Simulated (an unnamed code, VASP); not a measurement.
**Cross-check of C212N3 between VASP and the unnamed code**

One calculation is typed for both programs; each brings its own data sets. How far apart do they land? The cell is taken from a series of runs on this material, whose earlier steps may have relaxed, scaled, displaced or heated it; both programs get it as it stands.

Main program and level: unnamed code; plane waves, with VASP 6.6.1 beside it; PBE.

### Step 1. Starting point

The cell holds 215 atoms: 212 C and 3 N. Cell: a = 10.715 Å, b = 10.715 Å, c = 10.715 Å, α = 90.0°, β = 90.0°, γ = 90.0°. It derives from C (C (Fd-3m)). Nearest the centre at fractional (0.479, 0.479, 0.479): N214 at 1.58 Å, N213 at 1.58 Å, N215 at 1.58 Å, C108 at 2.08 Å, C106 at 2.20 Å, C105 at 2.20 Å, C107 at 2.21 Å, C125 at 2.54 Å.

### Step 2. The unnamed code: single point, PBE

The unnamed code runs on its default PAW (the set named soft_2) files.

A single point takes one fixed geometry, so differences don't come from the geometry; what else differs is listed under the comparison.

Input file input.yaml:

```yaml
crystal:
  lattice:
    - [10.71474525, 0.0, 0.0]
    - [0.0, 10.71474525, 0.0]
    - [0.0, 0.0, 10.71474525]
  atoms:
    - { symbol: C, position: [0.000108089, -8.0561e-05, 0.166595862] }
    - { symbol: C, position: [0.000108203, 0.166551762, -3.6038e-05] }
    - { symbol: C, position: [0.166739982, -8.1345e-05, -3.6306e-05] }
    - { symbol: C, position: [0.167115635, 0.166925007, 0.166969464] }
    - { symbol: C, position: [0.083652178, 0.083462388, 0.25003008] }
    - { symbol: C, position: [0.083652006, 0.249985672, 0.083506545] }
    - { symbol: C, position: [0.250175618, 0.083462094, 0.083505916] }
    - { symbol: C, position: [0.250849745, 0.250658191, 0.250703732] }
    - { symbol: C, position: [0.000100837, -8.8142e-05, 0.499876951] }
    - { symbol: C, position: [0.000515772, 0.166737285, 0.333254817] }
    - { symbol: C, position: [0.166927168, 0.000326109, 0.333252874] }
    - { symbol: C, position: [0.166703667, 0.166513008, 0.500177587] }
    - { symbol: C, position: [0.083310664, 0.083121118, 0.583280159] }
    - { symbol: C, position: [0.084024263, 0.250298855, 0.416896066] }
    - { symbol: C, position: [0.250488418, 0.083832642, 0.416896171] }
    - { symbol: C, position: [0.249487187, 0.249297965, 0.583686311] }
    - { symbol: C, position: [-9.553e-06, -0.000199672, 0.833212641] }
    - { symbol: C, position: [-0.000100118, 0.166506475, 0.666625651] }
    - { symbol: C, position: [0.166695157, -0.000289853, 0.666625747] }
    - { symbol: C, position: [0.166633618, 0.166444518, 0.833445213] }
    - { symbol: C, position: [0.083354136, 0.083164682, 0.916649123] }
    - { symbol: C, position: [0.08311542, 0.249706081, 0.750091673] }
    - { symbol: C, position: [0.249894287, 0.082925009, 0.750091641] }
    - { symbol: C, position: [0.249976919, 0.249786891, 0.917056317] }
    - { symbol: C, position: [0.000514992, 0.333208821, 0.166782088] }
    - { symbol: C, position: [9.9168e-05, 0.499831436, -4.3831e-05] }
    - { symbol: C, position: [0.166926816, 0.333208739, 0.000369567] }
    - { symbol: C, position: [0.166703487, 0.500132859, 0.166558761] }
    - { symbol: C, position: [0.084022988, 0.416851071, 0.250343319] }
    - { symbol: C, position: [0.083309602, 0.583234875, 0.083165672] }
    - { symbol: C, position: [0.250487546, 0.416851236, 0.083877204] }
    - { symbol: C, position: [0.249487413, 0.583643902, 0.249341841] }
    - { symbol: C, position: [0.000233099, 0.333313417, 0.499947855] }
    - { symbol: C, position: [0.00023195, 0.499903955, 0.333356113] }
    - { symbol: C, position: [0.16833872, 0.334105568, 0.334149796] }
    - { symbol: C, position: [0.167091054, 0.500013946, 0.500056124] }
    - { symbol: C, position: [0.083436069, 0.416495794, 0.583360651] }
    - { symbol: C, position: [0.08343616, 0.583318101, 0.416537348] }
    - { symbol: C, position: [0.252524578, 0.418582929, 0.418624333] }
    - { symbol: C, position: [0.252052621, 0.581642812, 0.581684708] }
    - { symbol: C, position: [-0.000177491, 0.333103664, 0.833206032] }
    - { symbol: C, position: [2.7477e-05, 0.499821279, 0.666442183] }
    - { symbol: C, position: [0.166289436, 0.332971755, 0.666983091] }
    - { symbol: C, position: [0.166368632, 0.49967125, 0.833645277] }
    - { symbol: C, position: [0.083235477, 0.41653677, 0.916860218] }
    - { symbol: C, position: [0.083690892, 0.582941334, 0.749638851] }
    - { symbol: C, position: [0.249048333, 0.41625408, 0.750978897] }
    - { symbol: C, position: [0.250040163, 0.583040118, 0.916521087] }
    - { symbol: C, position: [-0.000102154, 0.666580501, 0.166551053] }
    - { symbol: C, position: [-1.035e-05, 0.833167429, -0.000153087] }
    - { symbol: C, position: [0.166694503, 0.666580049, -0.000244883] }
    - { symbol: C, position: [0.166632961, 0.83340137, 0.166488119] }
    - { symbol: C, position: [0.083114773, 0.750047575, 0.249749374] }
    - { symbol: C, position: [0.083354123, 0.916604292, 0.083210904] }
    - { symbol: C, position: [0.249894091, 0.75004719, 0.08297037] }
    - { symbol: C, position: [0.249977788, 0.917012903, 0.249830821] }
    - { symbol: C, position: [2.7457e-05, 0.666399577, 0.499865248] }
    - { symbol: C, position: [-0.000177361, 0.833162065, 0.333147196] }
    - { symbol: C, position: [0.166289106, 0.666940699, 0.333014123] }
    - { symbol: C, position: [0.166368475, 0.833602542, 0.499716335] }
    - { symbol: C, position: [0.08369161, 0.749595209, 0.582986441] }
    - { symbol: C, position: [0.0832358, 0.916816344, 0.416582086] }
    - { symbol: C, position: [0.249046066, 0.75093776, 0.416298139] }
    - { symbol: C, position: [0.250040152, 0.916478015, 0.583084745] }
    - { symbol: C, position: [0.000192636, 0.666494562, 0.833056135] }
    - { symbol: C, position: [0.000193284, 0.833011055, 0.666540128] }
    - { symbol: C, position: [0.16790443, 0.665899795, 0.665944026] }
    - { symbol: C, position: [0.166815715, 0.832970083, 0.833015329] }
[... 15 lines left out ...]
    - { symbol: C, position: [0.500093279, 4.3968e-05, 0.33335708] }
    - { symbol: C, position: [0.500198496, 0.166905774, 0.500059257] }
    - { symbol: C, position: [0.416682392, 0.083246025, 0.583362509] }
    - { symbol: C, position: [0.418765657, 0.252336213, 0.418625052] }
    - { symbol: C, position: [0.583504257, 0.08324887, 0.416540759] }
    - { symbol: C, position: [0.581829173, 0.251862964, 0.581691204] }
    - { symbol: C, position: [0.33329203, -0.000366981, 0.833205626] }
    - { symbol: C, position: [0.333160029, 0.166099533, 0.666983623] }
    - { symbol: C, position: [0.500009718, -0.000161429, 0.66644308] }
    - { symbol: C, position: [0.499862468, 0.16617775, 0.833644864] }
    - { symbol: C, position: [0.416727295, 0.083045329, 0.916858874] }
    - { symbol: C, position: [0.416444689, 0.248855937, 0.750981715] }
    - { symbol: C, position: [0.583132208, 0.083500536, 0.749639843] }
    - { symbol: C, position: [0.583229698, 0.2498522, 0.916519102] }
    - { symbol: C, position: [0.334294434, 0.334103185, 0.168191694] }
    - { symbol: C, position: [0.333500606, 0.499904385, 8.8898e-05] }
    - { symbol: C, position: [0.500092191, 0.333312921, 8.7703e-05] }
    - { symbol: C, position: [0.500198446, 0.500012342, 0.166948195] }
    - { symbol: C, position: [0.41876522, 0.418580341, 0.252378704] }
    - { symbol: C, position: [0.416681907, 0.583317433, 0.083292337] }
    - { symbol: C, position: [0.583503616, 0.416495335, 0.083291949] }
    - { symbol: C, position: [0.581830493, 0.581642276, 0.251906446] }
    - { symbol: C, position: [0.33481584, 0.334637302, 0.503824818] }
    - { symbol: C, position: [0.334819273, 0.503785217, 0.334680246] }
    - { symbol: C, position: [0.503974799, 0.334637586, 0.33468293] }
    - { symbol: "N", position: [0.41101285, 0.410808345, 0.590596243] }
    - { symbol: "N", position: [0.411011375, 0.590558227, 0.410859211] }
    - { symbol: "N", position: [0.590754208, 0.410824564, 0.410866205] }
    - { symbol: C, position: [0.591111213, 0.590925078, 0.590967944] }
    - { symbol: C, position: [0.333104875, 0.332915875, 0.833885116] }
    - { symbol: C, position: [0.333962923, 0.496386587, 0.666380041] }
    - { symbol: C, position: [0.496581164, 0.333772028, 0.666391922] }
    - { symbol: C, position: [0.499949888, 0.499764481, 0.833052622] }
    - { symbol: C, position: [0.416652676, 0.416465172, 0.916780293] }
    - { symbol: C, position: [0.41722984, 0.581796502, 0.748793319] }
    - { symbol: C, position: [0.581982653, 0.417044407, 0.748793667] }
    - { symbol: C, position: [0.583312067, 0.583125597, 0.916537262] }
    - { symbol: C, position: [0.333158986, 0.666939715, 0.166144212] }
    - { symbol: C, position: [0.333292143, 0.833161427, -0.000321739] }
    - { symbol: C, position: [0.500008566, 0.66639925, -0.000115935] }
    - { symbol: C, position: [0.499862346, 0.833602084, 0.16622349] }
    - { symbol: C, position: [0.416445084, 0.750938293, 0.248900844] }
    - { symbol: C, position: [0.416727314, 0.916815283, 0.083090379] }
    - { symbol: C, position: [0.583131411, 0.749595491, 0.083547273] }
    - { symbol: C, position: [0.583230851, 0.916477392, 0.249896871] }
    - { symbol: C, position: [0.333956484, 0.666337674, 0.496432941] }
    - { symbol: C, position: [0.333104727, 0.833840909, 0.332959961] }
    - { symbol: C, position: [0.496581413, 0.666343097, 0.333811784] }
    - { symbol: C, position: [0.499950137, 0.833007941, 0.499805574] }
    - { symbol: C, position: [0.417228451, 0.748749491, 0.581838126] }
    - { symbol: C, position: [0.416653373, 0.916736774, 0.416508679] }
    - { symbol: C, position: [0.581984283, 0.748752315, 0.417084678] }
    - { symbol: C, position: [0.58331276, 0.916491527, 0.583168583] }
    - { symbol: C, position: [0.333493284, 0.665743871, 0.83246847] }
    - { symbol: C, position: [0.333493091, 0.832425038, 0.665789173] }
    - { symbol: C, position: [0.500309045, 0.665379973, 0.665421916] }
    - { symbol: C, position: [0.500008851, 0.833350941, 0.833396902] }
    - { symbol: C, position: [0.416738395, 0.749564892, 0.9162799] }
    - { symbol: C, position: [0.416739646, 0.916235096, 0.749609539] }
    - { symbol: C, position: [0.583178473, 0.75053248, 0.750577197] }
    - { symbol: C, position: [0.583272524, 0.916653576, 0.916698726] }
    - { symbol: C, position: [0.666770258, -0.00028935, 0.166551699] }
    - { symbol: C, position: [0.66676989, 0.166506128, -0.000246121] }
    - { symbol: C, position: [0.833357381, -0.000198897, -0.000153214] }
    - { symbol: C, position: [0.833590275, 0.166445255, 0.166489577] }
    - { symbol: C, position: [0.750236302, 0.082926771, 0.249751622] }
    - { symbol: C, position: [0.75023539, 0.249706363, 0.082970541] }
    - { symbol: C, position: [0.916793589, 0.083165417, 0.083210687] }
    - { symbol: C, position: [0.9172012, 0.249788497, 0.249832986] }
    - { symbol: C, position: [0.666587838, -0.000161351, 0.499866419] }
    - { symbol: C, position: [0.667127663, 0.166101611, 0.33301708] }
    - { symbol: C, position: [0.833350497, -0.000364974, 0.333149026] }
    - { symbol: C, position: [0.833791487, 0.166179421, 0.499717648] }
    - { symbol: C, position: [0.74978372, 0.083502798, 0.582987506] }
    - { symbol: C, position: [0.75112619, 0.248857821, 0.416302472] }
    - { symbol: C, position: [0.917004709, 0.08304678, 0.416582407] }
    - { symbol: C, position: [0.916667472, 0.249851397, 0.583084928] }
    - { symbol: C, position: [0.666685271, 3.112e-06, 0.833055801] }
    - { symbol: C, position: [0.666090927, 0.167713685, 0.665944495] }
    - { symbol: C, position: [0.833200488, 3.655e-06, 0.666540219] }
    - { symbol: C, position: [0.833159577, 0.16662739, 0.833014995] }
    - { symbol: C, position: [0.749983725, 0.083220825, 0.916412485] }
    - { symbol: C, position: [0.749593274, 0.250175485, 0.749448957] }
    - { symbol: C, position: [0.916557278, 0.08322107, 0.74983887] }
    - { symbol: C, position: [0.916605145, 0.249866967, 0.91646094] }
    - { symbol: C, position: [0.667127201, 0.33297119, 0.166144734] }
    - { symbol: C, position: [0.666586418, 0.499820874, -0.000116143] }
    - { symbol: C, position: [0.833349363, 0.333103546, -0.000321531] }
    - { symbol: C, position: [0.833789869, 0.49967227, 0.166223709] }
    - { symbol: C, position: [0.75112672, 0.416255605, 0.248900883] }
    - { symbol: C, position: [0.749782813, 0.582942116, 0.083548189] }
    - { symbol: C, position: [0.917003304, 0.416536388, 0.083090743] }
    - { symbol: C, position: [0.916665481, 0.583040985, 0.249895843] }
    - { symbol: C, position: [0.666524944, 0.33376309, 0.496438455] }
    - { symbol: C, position: [0.666530285, 0.496392235, 0.333807037] }
    - { symbol: C, position: [0.834028744, 0.332915701, 0.332961912] }
    - { symbol: C, position: [0.833193658, 0.499761216, 0.499804772] }
    - { symbol: C, position: [0.748938931, 0.417038461, 0.581839256] }
    - { symbol: C, position: [0.748941255, 0.58179619, 0.417082722] }
    - { symbol: C, position: [0.916925206, 0.416464396, 0.416508742] }
    - { symbol: C, position: [0.916680071, 0.583123817, 0.583167345] }
    - { symbol: C, position: [0.665931901, 0.333307469, 0.832467815] }
    - { symbol: C, position: [0.665565464, 0.500123439, 0.665421346] }
    - { symbol: C, position: [0.832614705, 0.333305985, 0.665789474] }
    - { symbol: C, position: [0.833539353, 0.49982054, 0.83339604] }
    - { symbol: C, position: [0.749752065, 0.416552015, 0.916279536] }
    - { symbol: C, position: [0.750720046, 0.58299053, 0.750575146] }
    - { symbol: C, position: [0.91642373, 0.416552193, 0.749608936] }
    - { symbol: C, position: [0.916841443, 0.583082117, 0.916699421] }
    - { symbol: C, position: [0.666088423, 0.665900153, 0.16775952] }
    - { symbol: C, position: [0.666684682, 0.833010229, 4.9004e-05] }
    - { symbol: C, position: [0.83319882, 0.666495309, 4.9013e-05] }
    - { symbol: C, position: [0.833158493, 0.832970271, 0.166673361] }
    - { symbol: C, position: [0.749592517, 0.74940448, 0.250221079] }
    - { symbol: C, position: [0.749983278, 0.916368696, 0.083265942] }
    - { symbol: C, position: [0.916556005, 0.749793618, 0.08326677] }
    - { symbol: C, position: [0.916605852, 0.91641735, 0.249911572] }
    - { symbol: C, position: [0.665567673, 0.665378686, 0.500164261] }
    - { symbol: C, position: [0.665933606, 0.832425351, 0.333350588] }
    - { symbol: C, position: [0.832614454, 0.665745124, 0.333348951] }
    - { symbol: C, position: [0.833541005, 0.833352121, 0.499865241] }
    - { symbol: C, position: [0.750720817, 0.750532084, 0.583034749] }
    - { symbol: C, position: [0.749754059, 0.916236215, 0.416595799] }
    - { symbol: C, position: [0.916424377, 0.749566154, 0.416595819] }
    - { symbol: C, position: [0.916843074, 0.916654314, 0.583128133] }
    - { symbol: C, position: [0.666633875, 0.666445985, 0.833249649] }
    - { symbol: C, position: [0.666633864, 0.833204977, 0.666490206] }
    - { symbol: C, position: [0.833393529, 0.666445038, 0.666489211] }
    - { symbol: C, position: [0.833313963, 0.833124088, 0.83316996] }
    - { symbol: C, position: [0.749986246, 0.749797552, 0.916647304] }
    - { symbol: C, position: [0.749987364, 0.91660095, 0.749842775] }
    - { symbol: C, position: [0.916790743, 0.749797243, 0.749842095] }
    - { symbol: C, position: [0.916666993, 0.916476867, 0.916523067] }
basis:
  ecutwfc: 420
  xc_grid: 2
hamiltonian:
  xc: pbe
kpoints:
  mp_grid: { grid: [1, 1, 1] }
magnetization:
  spin_polarized: true
  initial_magnetization: 1
  spin_locking: { lock_magnetization: hard }
scf:
  occupations: { method: fermi_dirac, width: 0.01 }
  max_iter: 120
  n_extra_bands: 20
  lower_state_search: "off"
output:
  forces: true
  eigenvalues: true
  eigenstates: { localisation: true }
checkpoint:
  read: "../relax.run"
  write: "../ground_geo.run"
  compress: false
  write_wavefunctions: true
  write_every: 100000
```

Command:

```
$ dft run input.yaml --threads 32 --pin off --max-ram 84787MiB --backend cuda --events-out ev --progress --plain --runs-dir out --max-vram 78GiB
```

Numbers of over 12 decimals in the logs are rounded to 6 here.

Output:

```text
Warning: the structure is left as typed, atoms and lattice, because the structure lies near a more symmetric one, of 6 operations (crystal.symmetry.tolerance = 1.0e-5, fractional), and moving it onto that would take the farthest atom 1.37 tolerances from where it was typed and change squared lengths in the lattice by 0.00 tolerances, while neither is ever moved by the tolerance or more. A smaller group is found at th
Warning: the band count 452 (scf.n_extra_bands) hosts the net moment |M| = 1.0000 μB (N_el = 863) but caps the reachable moment at 2·n_bands − N_el = 41.0000 μB, below the 647 bands that the automatic rule leaves for it — a moment growing past the seed, or the majority channel's smearing tail, pins there with fewer empty majority states than that count leaves; raise or omit scf.n_extra_bands unless the cap is intende
scf.n_extra_bands = 20 over 432 filled bands (N_el = 863.0): the run solves 452 bands
Engine: dft, aarch64-unknown-linux-gnu
Pseudopotentials: kind: paw
Pseudopotential: C, paw, valence charge 4, recommended cutoff 420 eV (normal), C.paw
Pseudopotential: N, paw, valence charge 5, recommended cutoff 420 eV (normal), N.paw
Functional definition: PBE
  parameter kappa = 0.804
  parameter beta = 0.066725
  exchange = pbe_x(kappa = kappa, mu = beta*pi^2/3)
  correlation = pbe_c(beta = beta)
device memory: the entry about to start is reckoned to put 7.8 GiB on a device that reports 174.4 GiB free (of which the cap on the GPU budget leaves the run 78.0 GiB)
GPU FFT provider: cuFFT
GPU libraries: cuBLAS 13.8.1, cuFFT 12.4.0, cuSOLVER 12.3.2
[...]
Free energy (F): -54316.539746 eV
Harris-Foulkes:  -54316.539746 eV  (|F-HF|=2.92e-9)
Internal energy: -54316.539746 eV  (E = F + TS)
E sigma→0 (E₀):  -54316.539746 eV
Fermi energy:    14.835667 (↑ 15.690950, ↓ 14.494472) eV
--- Per-component energies (eV) ---
  E_band       = 3615.254282
  E_kinetic    = 19927.029591
  E_local      = -13665.805035  (includes V_loc(G=0)·N_el)
  E_nonlocal   = 5779.440900
  E_hartree    = 3037.940881
  E_xc         = -10495.320603
  E_vxc        = -13034.027277  (∫ρ·V_xc dr)
  E_paw        = -21414.766282  (= ΣΔE_a)
  E_vpaw       = -1467.267588  (= ΣTr[D̂ρ^β])
  E_aug_tail   = 0.002225  (compensation charges beyond the density's cutoff)
  E_ewald      = -37485.061422
  E_smearing   = -0.000000  (= −TS)
  E_closure    = -0.000000  (closes the sum)
  Σ components = -54316.539746   (vs F -54316.539746, Δ=0.00e0)
--- Forces (eV/Å), atoms counted from 1 ---
  atom   1  C     -0.00014832    -0.00025040    -0.00017381
  atom   2  C     -0.00028333    -0.00062239    -0.00035615
  atom   3  C     -0.00029977    -0.00016594    -0.00022155
  atom   4  C     -0.00047958    -0.00012443    -0.00023109
  atom   5  C      0.00020033     0.00038944     0.00038671
  atom   6  C      0.00022821     0.00027534     0.00046276
  [... 209 more lines of this table ...]
  max |Σ_I F_I| component: 5.51e-5 eV/Å
--- Band table (eV) ---
  k-point 0 ↑: bands = ["-8.3678", "-7.5434", "-7.4609", "-7.4608", "-7.2669", "-7.2668", "-7.2343", "-6.7016", "-6.7015", "-6.5258", "-6.2669", "-6.2669", "-6.2638", "-6.2591", "-6.2591", "-6.2503", 
  k-point 0 ↓: bands = ["-8.3620", "-7.5365", "-7.4564", "-7.4563", "-7.2654", "-7.2654", "-7.2198", "-6.6968", "-6.6967", "-6.5187", "-6.2658", "-6.2658", "-6.2635", "-6.2577", "-6.2576", "-6.2474",
[key lines of the parts left out:]
SCF converged after 2 iterations
Magnetization: 1.0000 μB (432.0000 up, 431.0000 down)
```

The job ended after 1.7 s (1 × NVIDIA GB200 (shared by up to 2 runs) with 32 threads of Arm Neoverse V2, shared host; peak memory 1.6 GiB).

(Continued in part 2 of 2.)

[Lines on the potential files, build, host, timing and source positions are cut from VASP's logs without a mark.]

[Logs are printed without paths, hosts, clocks, repeated set-up lines and the standing remarks that a program may print on its own settings, such as how far it seeks lower states.]

[Hosts, paths, dates, database ids (printed as entryN), source tags and the programs' standing remarks are cut or masked in the printed files.]

[VASP runs that did not converge can be left out without a line of their own.]
